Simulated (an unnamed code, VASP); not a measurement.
# Cross-check of NaI between VASP and the unnamed code

One calculation is typed for both programs; each brings its own data sets. How far apart do they land? The cell is taken from a series of runs on this material, whose earlier steps may have relaxed, scaled, displaced or heated it; both programs get it as it stands.

Main program and level: unnamed code; plane waves, with VASP 6.6.1 beside it; PBE, spin-orbit coupling.

**1. The structure**

Symmetry: Fm-3m, No. 225, cubic system. Conventional cell: a = 6.473 Å, b = 6.473 Å, c = 6.473 Å, α = 90.00°, β = 90.00°, γ = 90.00°. Nearest to I lie 6 Na at 3.24 Å. Nearest to Na lie 6 I at 3.24 Å. Farther neighbours and most contacts between anions are not listed.

Coordinates:

```cif
data_structure
_symmetry_space_group_name_H-M 'P 1'
_symmetry_Int_Tables_number 1
_cell_length_a 4.5770
_cell_length_b 4.5770
_cell_length_c 4.5770
_cell_angle_alpha 60.000
_cell_angle_beta 60.000
_cell_angle_gamma 60.000
_cell_volume 67.80
loop_
_atom_site_label
_atom_site_type_symbol
_atom_site_fract_x
_atom_site_fract_y
_atom_site_fract_z
_atom_site_occupancy
I1 I 0.50000 0.50000 0.50000 1
Na2 Na 0.00000 0.00000 0.00000 1
```

**2. VASP: single point, PBE, spin-orbit coupling**

A single point takes one fixed geometry, so differences don't come from the geometry; what else differs is listed under the comparison.

Lines of VASP's logs that name or quote its potential files are left out.

File INCAR:

```
PREC = Accurate
ENCUT = 520
EDIFF = 1E-6
ISMEAR = 0
SIGMA = 0.01
LREAL = False
LASPH = True
NELM = 150
ALGO = Normal
ISIF = 2
LWAVE = False
LCHARG = False
MAGMOM = 0 0 0 0 0 0
LORBIT = 11
LSORBIT = True
GGA_COMPAT = False
LORBMOM = True
GGA = PE
NBANDS = 26
```

File POSCAR:

```
NaI
1.0
    0.0000000000      3.2364000000      3.2364000000
    3.2364000000      0.0000000000      3.2364000000
    3.2364000000      3.2364000000      0.0000000000
I Na
1 1
Direct
    0.5000000000      0.5000000000      0.5000000000
    0.0000000000      0.0000000000      0.0000000000
```

File KPOINTS:

```
Automatic mesh
0
Gamma
  6 6 6
```

PAW data sets: I and Na_pv (PBE family, release 64).

The run is started by

```
> mpirun -np 1 vasp_ncl > vasp.out
```

Numbers of over 12 decimals in the logs are rounded to 6 here.

Output:

```text
[banner, memory and clock lines left out]
POSCAR found type information on POSCAR I Na
 POSCAR found :  2 types and       2 ions
 LDA part: xc-table for (Slater+PW92), standard interpolation
 POSCAR, INCAR and KPOINTS ok, starting setup
 FFT: planning ... GRIDC
 FFT: planning ... GRID_SOFT
 FFT: planning ... GRID
 WAVECAR not read
 entering main loop
N       E                     dE             d eps       ncg     rms          rms(c)
DAV:   1     0.109533205169E+03    0.10953E+03   -0.62596E+03   848   0.981E+02
DAV:   2     0.529496366248E+01   -0.10424E+03   -0.97386E+02   888   0.253E+02
DAV:   3    -0.523211904796E+01   -0.10527E+02   -0.10428E+02  1074   0.884E+01
DAV:   4    -0.556640843963E+01   -0.33429E+00   -0.33394E+00   998   0.156E+01
DAV:   5    -0.557805724194E+01   -0.11649E-01   -0.11648E-01  1142   0.283E+00    0.351E+00
DAV:   6    -0.551509091411E+01    0.62966E-01   -0.70635E-02   988   0.170E+00    0.221E+00
DAV:   7    -0.550529044012E+01    0.98005E-02   -0.30229E-02  1004   0.936E-01    0.164E+00
DAV:   8    -0.550734459075E+01   -0.20542E-02   -0.10846E-02   940   0.632E-01    0.439E-01
DAV:   9    -0.550795677608E+01   -0.61219E-03   -0.15126E-03   878   0.308E-01    0.880E-02
DAV:  10    -0.550797495464E+01   -0.18179E-04   -0.85341E-05  1100   0.610E-02    0.600E-02
DAV:  11    -0.550798343608E+01   -0.84814E-05   -0.56835E-06   900   0.279E-02    0.163E-02
DAV:  12    -0.550800373033E+01   -0.20294E-04   -0.29310E-05   858   0.367E-02    0.291E-03
DAV:  13    -0.550800376394E+01   -0.33613E-07   -0.62635E-07   862   0.863E-03
   1 F= -.55080038E+01 E0= -.55080038E+01  d E =-.172418E-24  mag=     0.0000    -0.0000     0.0000
```

From OUTCAR (step 2):

```text
 ion  position               nearest neighbor table
   1  0.500  0.500  0.500-
   2  0.000  0.000  0.000-

The overall configuration has the point symmetry O_h .

----------------------------------------------------------------------------------------

  volume of cell :      67.7980

  direct lattice vectors                    reciprocal lattice vectors
     0.000000000  3.236400000  3.236400000    -0.154492646  0.154492646  0.154492646
     3.236400000  0.000000000  3.236400000     0.154492646 -0.154492646  0.154492646
     3.236400000  3.236400000  0.000000000     0.154492646  0.154492646 -0.154492646

 Following reciprocal coordinates:
            Coordinates               Weight
  0.000000  0.000000  0.000000      1.000000
  0.166667  0.000000  0.000000      8.000000
  0.333333  0.000000  0.000000      8.000000
  0.500000  0.000000  0.000000      4.000000
  0.166667  0.166667  0.000000      6.000000
  0.333333  0.166667  0.000000     24.000000
  0.500000  0.166667  0.000000     24.000000
 -0.333333  0.166667  0.000000     24.000000
 -0.166667  0.166667  0.000000     12.000000
  0.333333  0.333333  0.000000      6.000000
  0.500000  0.333333  0.000000     24.000000
 -0.333333  0.333333  0.000000     12.000000
  0.500000  0.500000  0.000000      3.000000
  0.500000  0.333333  0.166667     24.000000
 -0.333333  0.333333  0.166667     24.000000
 -0.333333  0.500000  0.166667     12.000000
   k-points           NKPTS =     16   k-points in BZ     NKDIM =     16   number of bands    NBANDS=     26
[...]
8      -9.8142      1.00000
      9      -1.2446      1.00000
     10      -1.2446      1.00000
     11      -0.1205      1.00000
     12      -0.1205      1.00000
     13       0.3444      1.00000
     14       0.3444      1.00000
     15       5.2982      0.00000
     16       5.2982      0.00000
     17       6.3572      0.00000
     18       6.3572      0.00000
     19      10.6238      0.00000
     20      10.6238      0.00000
     21      12.0139      0.00000
     22      12.0139      0.00000
     23      12.2475      0.00000
     24      12.2475      0.00000
     25      12.3725      0.00000
     26      12.3725      0.00000

 k-point    14 :       0.5000    0.3333    0.1667
  band No.  band energies     occupation
      1     -21.7505      1.00000
      2     -21.7505      1.00000
      3     -21.5729      1.00000
      4     -21.5729      1.00000
      5     -21.5713      1.00000
      6     -21.5713      1.00000
      7      -9.8801      1.00000
      8      -9.8801      1.00000
      9      -1.0574      1.00000
     10      -1.0574      1.00000
     11      -0.1262      1.00000
     12      -0.1262      1.00000
     13       0.4480      1.00000
     14       0.4480      1.00000
     15       6.7167      0.00000
     16       6.7167      0.00000
     17       7.5371      0.00000
     18       7.5371      0.00000
     19       7.8062      0.00000
     20       7.8062      0.00000
     21       9.8141      0.00000
     22       9.8141      0.00000
     23      10.9202      0.00000
     24      10.9202      0.00000
     25      12.9618      0.00000
     26      12.9619      0.00000

 k-point    15 :      -0.3333    0.3333    0.1667
  band No.  band energies     occupation
      1     -21.7508      1.00000
      2     -21.7508      1.00000
      3     -21.5732      1.00000
      4     -21.5732      1.00000
      5     -21.5717      1.00000
      6     -21.5717      1.00000
      7      -9.8275      1.00000
      8      -9.8275      1.00000
      9      -1.1212      1.00000
     10      -1.1212      1.00000
     11      -0.3290      1.00000
     12      -0.3290      1.00000
     13       0.2840      1.00000
     14       0.2840      1.00000
     15       6.8153      0.00000
     16       6.8153      0.00000
     17       7.4466      0.00000
     18       7.4466      0.00000
     19       8.6720      0.00000
     20       8.6720      0.00000
     21       9.3130      0.00000
     22       9.3130      0.00000
     23      11.2348      0.00000
     24      11.2348      0.00000
     25      12.5591      0.00000
     26      12.5591      0.00000

 k-point    16 :      -0.3333    0.5000    0.1667
  band No.  band energies     occupation
      1     -21.7509      1.00000
      2     -21.7509      1.00000
      3     -21.5730      1.00000
      4     -21.5730      1.00000
      5     -21.5720      1.00000
      6     -21.5720      1.00000
      7      -9.8078      1.00000
      8      -9.8078      1.00000
      9      -1.0962      1.00000
     10      -1.0962      1.00000
     11      -0.2928      1.00000
     12      -0.2928      1.00000
     13       0.0972      1.00000
     14       0.0972      1.00000
     15       6.1565      0.00000
     16       6.1565      0.00000
     17       7.3007      0.00000
     18       7.3007      0.00000
     19       9.3137      0.00000
     20       9.3137      0.00000
     21       9.4759      0.00000
     22       9.4759      0.00000
     23      12.4038      0.00000
     24      12.4038      0.00000
     25      13.2609      0.00000
     26      13.2775      0.00000

------------------------ aborting loop because EDIFF is reached ----------------------------------------

  FORCE on cell =-STRESS in cart. coord.  units (eV):
  Direction    XX          YY          ZZ          XY          YZ          ZX
  --------------------------------------------------------------------------------------
  augment     5.44623     5.44623     5.44623     0.00001     0.00001     0.00001
  -------------------------------------------------------------------------------------
  Total        0.1949108      0.1949108      0.1949108     -0.0000000      0.0000000     -0.0000000
  in kB        4.6060633      4.6060633      4.6060633     -0.0000000      0.0000000     -0.0000000
  external PRESSURE =       4.6060633 kB  Pullay stress =       0.0000000 kB

 VOLUME and BASIS-vectors are now :
 -----------------------------------------------------------------------------
  energy-cutoff  :      520.00
  volume of cell :       67.80
      direct lattice vectors                 reciprocal lattice vectors
     0.000000000  3.236400000  3.236400000    -0.154492646  0.154492646  0.154492646
     3.236400000  0.000000000  3.236400000     0.154492646 -0.154492646  0.154492646
     3.236400000  3.236400000  0.000000000     0.154492646  0.154492646 -0.154492646

 POSITION                                       TOTAL-FORCE (eV/Angst)
 -----------------------------------------------------------------------------------
      3.23640      3.23640      3.23640         0.000000      0.000000      0.000000
      0.00000      0.00000      0.00000        -0.000000     -0.000000     -0.000000
 -----------------------------------------------------------------------------------
    total drift:                                0.000000      0.000000      0.000000

  FREE ENERGIE OF THE ION-ELECTRON SYSTEM (eV)
  ---------------------------------------------------
  free  energy   TOTEN  =        -5.5080037639 eV

  energy  without entropy=       -5.5080037639  energy(sigma->0) =       -5.50800376

 orbital moment (x)

 # of ion     p       d       tot
 ----------------------------------------
  1         0.000  -0.000   0.000
  2         0.000   0.000   0.000
 ----------------------------------------
            0.000  -0.000   0.000

 orbital moment (y)

 # of ion     p       d       tot
 ----------------------------------------
  1        -0.000   0.000  -0.000
  2         0.000   0.000   0.000
 ----------------------------------------
           -0.000   0.000  -0.000

 orbital moment (z)

 # of ion     p       d       tot
 ----------------------------------------
  1        -0.000  -0.000  -0.000
  2         0.000   0.000   0.000
 ----------------------------------------
           -0.000  -0.000  -0.000

 Spin-Orbit-Coupling matrix elements

 Ion:    1  E_soc:     -0.2478003
 l=   1
     0.0000000    -0.0412891    -0.0412891
    -0.0412891     0.0000000    -0.0412891
    -0.0412891    -0.0412891     0.0000000
 l=   2
     0.0000000    -0.0000022     0.0000000    -0.0000022    -0.0000087
    -0.0000022     0.0000000    -0.0000065    -0.0000022    -0.0000022
     0.0000000    -0.0000065     0.0000000    -0.0000065     0.0000000
    -0.0000022    -0.0000022    -0.0000065     0.0000000    -0.0000022
    -0.0000087    -0.0000022     0.0000000    -0.0000022     0.0000000
 l=   3
     0.0000000     0.0000000     0.0000000     0.0000000     0.0000000     0.0000000     0.0000000
     0.0000000     0.0000000     0.0000000     0.0000000     0.0000000     0.0000000     0.0000000
     0.0000000     0.0000000     0.0000000     0.0000000     0.0000000     0.0000000     0.0000000
     0.0000000     0.0000000     0.0000000     0.0000000     0.0000000     0.0000000     0.0000000
     0.0000000     0.0000000     0.0000000     0.0000000     0.0000000     0.0000000     0.0000000
     0.0000000     0.0000000     0.0000000     0.0000000     0.0000000     0.0000000     0.0000000
     0.0000000     0.0000000     0.0000000     0.0000000     0.0000000     0.0000000     0.0000000

 Ion:    2  E_soc:     -0.0007843
 l=   1
     0.0000000    -0.0001307    -0.0001307
    -0.0001307     0.0000000    -0.0001307
    -0.0001307    -0.0001307     0.0000000
 l=   2
     0.0000000     0.0000000     0.0000000     0.0000000     0.0000000
     0.0000000     0.0000000     0.0000000     0.0000000     0.0000000
     0.0000000     0.0000000     0.0000000     0.0000000     0.0000000
     0.0000000     0.0000000     0.0000000     0.0000000     0.0000000
     0.0000000     0.0000000     0.0000000     0.0000000     0.0000000
 l=   3
     0.0000000     0.0000000     0.0000000     0.0000000     0.0000000     0.0000000     0.0000000
     0.0000000     0.0000000     0.0000000     0.0000000     0.0000000     0.0000000     0.0000000
     0.0000000     0.0000000     0.0000000     0.0000000     0.0000000     0.0000000     0.0000000
     0.0000000     0.0000000     0.0000000     0.0000000     0.0000000     0.0000000     0.0000000
     0.0000000     0.0000000     0.0000000     0.0000000     0.0000000     0.0000000     0.0000000
     0.0000000     0.0000000     0.0000000     0.0000000     0.0000000     0.0000000     0.0000000
     0.0000000     0.0000000     0.0000000     0.0000000     0.0000000     0.0000000     0.0000000

 total charge
# of ion       s       p       d       tot
------------------------------------------
    1        1.494   2.853   0.003   4.350
    2        0.043   5.972   0.000   6.014
--------------------------------------------------
tot          1.537   8.825   0.003  10.364

 magnetization (x)
# of ion       s       p       d       tot
------------------------------------------
    1       -0.000   0.000   0.000  -0.000
    2       -0.000   0.000   0.000   0.000
--------------------------------------------------
tot         -0.000   0.000   0.000  -0.000

 magnetization (y)
# of ion       s       p       d       tot
------------------------------------------
    1       -0.000  -0.000   0.000  -0.000
    2        0.000   0.000   0.000   0.000
--------------------------------------------------
tot         -0.000   0.000   0.000  -0.000

 magnetization (z)
# of ion       s       p       d       tot
------------------------------------------
    1        0.000   0.000   0.000   0.000
    2       -0.000   0.000   0.000   0.000
--------------------------------------------------
tot          0.000   0.000   0.000   0.000
```

The run ends at a pressure of 0.46 GPa.

[end of part 1 of 2]

[Lines on the potential files, build, host, timing and source positions are cut from VASP's logs without a mark.]

[Logs are printed without paths, hosts, clocks, repeated set-up lines and the standing remarks that a program may print on its own settings, such as how far it seeks lower states.]

[Hosts, paths, dates, database ids (printed as entryN), source tags and the programs' standing remarks are cut or masked in the printed files.]

[VASP runs that did not converge can be left out without a line of their own.]
